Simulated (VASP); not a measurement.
Sm3TlC, 5 atoms in the cell. Symmetry: Pm-3m, No. 221, cubic system. Conventional cell: a = 5.042 Å, b = 5.042 Å, c = 5.042 Å, α = 90.00°, β = 90.00°, γ = 90.00°. Tl (site symmetry m-3m) is surrounded by 12 Sm at 3.57 Å. Sm (site symmetry 4/mmm) has 2 C at 2.52 Å as nearest neighbours. Around C (site symmetry m-3m) lie 6 Sm at 2.52 Å. The cell comes from a database or a generator and needn't be the stable form of this composition.

| Quantity | Value |
| --- | --- |
| Program | VASP 6.6.1 |
| Task | optical spectrum |
| Functional | r2SCAN |
| Dispersion | D3(BJ) |
| Potentials or basis | VASP PAW PBE potentials, release 64 (Tl_d, Sm_3, C), 4f in core |
| Cutoff | 520 eV |
| k mesh | 5 × 5 × 5 |
| Occupations | gaussian, width 0.01 eV |
| Spin | collinear spin, ferromagnetic start |
| Starting moments | [0.0, 5.0, 5.0, 5.0, 0.0] μB |
| Hubbard terms | Sm f U = 7 eV |
| Further INCAR settings | ALGO = Normal; EDIFF = 1e-06; NBANDS = 73 |

Potentials or basis: VASP PAW PBE potentials, release 64 (Tl_d, Sm_3, C), 4f in core.

The run is started by

```bash
$ cat potpaw_PBE.64/Tl_d/POTCAR potpaw_PBE.64/Sm_3/POTCAR potpaw_PBE.64/C/POTCAR > POTCAR
$ mpirun -np 1 vasp_std > vasp.out
```

Hardware: 1 thread of Intel(R) Xeon(R) Platinum 8375C CPU @ 2.90GHz (Ice Lake), with other jobs on the host.

Problem. Estimate the wall time of this run.

Solution. It took 7.4 min on 1 thread of Intel(R) Xeon(R) Platinum 8375C CPU @ 2.90GHz (Ice Lake) (shared host), peak memory 0.51 GiB. Counts: scf iterations 17, k points 10.
